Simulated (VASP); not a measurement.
# MnHg (Pm-3m) in VASP: a series of runs, part 2 of 2

VASP 6.6.1. The steps go on from the part before.

## 3. Relaxation of cell and atoms, PBE, collinear spin, ferromagnetic start

This run uses another cell than the first one, of 18.21 Å³/atom.

INCAR

```
PREC     = Accurate       # precision mode
ENCUT    = 600            # plane-wave cutoff, eV
EDIFF    = 1E-6           # SCF threshold, eV
ISMEAR   = 0              # smearing method
SIGMA    = 0.1            # smearing width, eV
LREAL    = False          # projectors in reciprocal space
LASPH    = True           # aspherical terms in the spheres
NELM     = 150            # most SCF steps
ALGO     = Normal         # electronic algorithm
ISIF     = 3              # what is computed and relaxed
LWAVE    = False          # write WAVECAR
LCHARG   = False          # write CHGCAR
ISPIN    = 2              # spin polarisation
MAGMOM   = 4.25 0         # initial moments
LORBIT   = 11             # projections on sites
LMAXMIX  = 4              # l up to which the mixer works
GGA      = PE             # functional
IBRION   = 2              # ionic algorithm
NSW      = 100            # ionic steps
EDIFFG   = -0.005         # ionic threshold
```

KPOINTS

```
regular mesh
0
Gamma
  12 12 12
```

POSCAR

```
MnHg
1.0
    3.3150000000      0.0000000000      0.0000000000
    0.0000000000      3.3150000000      0.0000000000
    0.0000000000      0.0000000000      3.3150000000
Mn Hg
1 1
Direct
    0.5000000000      0.5000000000      0.5000000000
    0.0000000000      0.0000000000      0.0000000000
```

Potentials or basis: VASP PAW PBE potentials, release 64 (Mn_pv, Hg).

Run with:

```bash
cat potpaw_PBE.64/Mn_pv/POTCAR potpaw_PBE.64/Hg/POTCAR > POTCAR
mpirun -np 1 vasp_std > vasp.out
```

OUTCAR:

```text
PREC = Accurate
   ENCUT = 600
   EDIFF = 1E-6
   ISMEAR = 0
   LREAL = False
   LASPH = True
   NELM = 150
   ISIF = 3
   ISPIN = 2
   LORBIT = 11
   GGA = PE
   IBRION = 2
   NSW = 100
   EDIFFG = -0.005

 ion  position               nearest neighbor table
   1  0.500  0.500  0.500-   2 2.87   2 2.87   2 2.87   2 2.87   2 2.87   2 2.87   2 2.87   2 2.87

   2  0.000  0.000  0.000-   1 2.87   1 2.87   1 2.87   1 2.87   1 2.87   1 2.87   1 2.87   1 2.87

  LATTYP: Found a simple cubic cell.
 ALAT       =     3.3150000000

  Lattice vectors:

 A1 = (   3.3150000000,   0.0000000000,   0.0000000000)
 A2 = (   0.0000000000,   3.3150000000,   0.0000000000)
 A3 = (   0.0000000000,   0.0000000000,   3.3150000000)

Analysis of symmetry for initial positions (statically):
=====================================================================
 Subroutine PRICEL returns:
 Original cell was already a primitive cell.

 Routine SETGRP: Setting up the symmetry group for a
 simple cubic supercell.

 Subroutine GETGRP returns: Found 48 space group operations
[... 188 lines left out ...]
  -------------------------------------------------------------------------------------
  Total        0.2551541      0.2551541      0.2551541     -0.0000000     -0.0000000      0.0000000
  in kB       11.2218013     11.2218013     11.2218013     -0.0000000     -0.0000000      0.0000000
  external PRESSURE =      11.2218013 kB  Pullay stress =       0.0000000 kB
[... 59 lines left out ...]
--------------------------------------- Ionic step        3  -------------------------------------------

 number of electron      25.0000005 magnetization       3.9472437

 Free energy of the ion-electron system (eV)
  ---------------------------------------------------
  ext. energy  EPLUGINS =         0.00000000
  ---------------------------------------------------
  free energy    TOTEN  =        -8.49834434 eV

  energy without entropy =       -8.49205980  energy(sigma->0) =       -8.49520207

 E-fermi :   5.4313     XC(G=0): -11.6082

 val. band max:        5.4230495025   @ k =   0.4167   0.2500   0.0833
 cond. band min:       5.4436600242   @ k =   0.4167   0.0000   0.0000
 fundamental gap:      0.0206105217
 Fermi energy:         5.4312871476

 spin component 1

 k-point     1 :       0.0000    0.0000    0.0000
  band No.  band energies     occupation
      1     -44.8066      1.00000
      2     -44.8066      1.00000
      3     -44.8066      1.00000
      4      -4.1488      1.00000
      5      -2.7895      1.00000
      6      -2.7895      1.00000
[... 493 lines left out ...]
     17      10.3444      0.00000
     18      15.7622      0.00000

 [... further k-points ...]

 spin component 2

 k-point     1 :       0.0000    0.0000    0.0000
  band No.  band energies     occupation
      1     -40.7222      1.00000
      2     -40.7222      1.00000
      3     -40.7222      1.00000
      4      -3.9327      1.00000
      5      -2.7722      1.00000
      6      -2.7722      1.00000
[... 524 lines left out ...]
  FREE ENERGIE OF THE ION-ELECTRON SYSTEM (eV)
  ---------------------------------------------------
  free  energy   TOTEN  =        -8.4983443401 eV

  energy  without entropy=       -8.4920597971  energy(sigma->0) =       -8.49520207

 reached required accuracy - stopping structural energy minimisation

 total charge

# of ion       s       p       d       tot
------------------------------------------
    1        0.251   6.169   4.969  11.389
    2        0.815   0.508   9.257  10.580
--------------------------------------------------
tot          1.066   6.677  14.226  21.969

 magnetization (x)

# of ion       s       p       d       tot
------------------------------------------
    1        0.030   0.015   3.813   3.858
    2       -0.041  -0.061   0.047  -0.055
--------------------------------------------------
tot         -0.012  -0.046   3.861   3.803
```

CONTCAR:

```text
MnHg
   1.00000000000000
     3.3302218017909597    0.0000000000000000    0.0000000000000000
    -0.0000000000000000    3.3302218017909597    0.0000000000000000
    -0.0000000000000000   -0.0000000000000000    3.3302218017909597
  Mn              Hg
     1     1
Direct
     0.5000000000000000    0.5000000000000000    0.5000000000000000
     0.0000000000000000    0.0000000000000000    0.0000000000000000

  0.00000000E+00  0.00000000E+00  0.00000000E+00
  0.00000000E+00  0.00000000E+00  0.00000000E+00
```

Run time: 1.8 min. Hardware: 1 thread of Intel Xeon 6975P-C (Granite Rapids), shared host; peak memory 0.25 GiB.

Results:

```
Free energy                                           : -8.4983 eV
Relaxed volume                                        : 18.47 Å³/atom
Relaxed cell                                          : a = 3.330 Å, b = 3.330 Å, c = 3.330 Å, α = 90.00°, β = 90.00°, γ = 90.00°
Space group after relaxing (to 0.1 Å)                 : Pm-3m (No. 221)
Energy gained by relaxing                             : 0.9 meV/atom
Ionic steps                                           : 3
Pressure after relaxing                               : 0.0 GPa
Net moment                                            : 3.95 μB per cell
Site moments                                          : Mn +3.86; Hg -0.06 μB
Valence electrons inside the program's atomic spheres : Mn 11.39; Hg 10.58
```

The path:
```
step  energy change (eV)  largest force (eV/Å)  pressure (GPa)  volume (Å³)
   1              0.0000                0.0000            1.12        36.43
   2             -0.0015                0.0000           -0.37        37.11
   3             -0.0017                0.0000           -0.01        36.93
```

Final structure:
```
Mn Hg
1.0
     3.33022    0.00000    0.00000
     0.00000    3.33022    0.00000
     0.00000    0.00000    3.33022
Mn Hg
1 1
Direct
  0.50000 0.50000 0.50000
  0.00000 0.00000 0.00000
```

Caveat: spin-orbit coupling is left out, which moves the levels of the heavy elements.
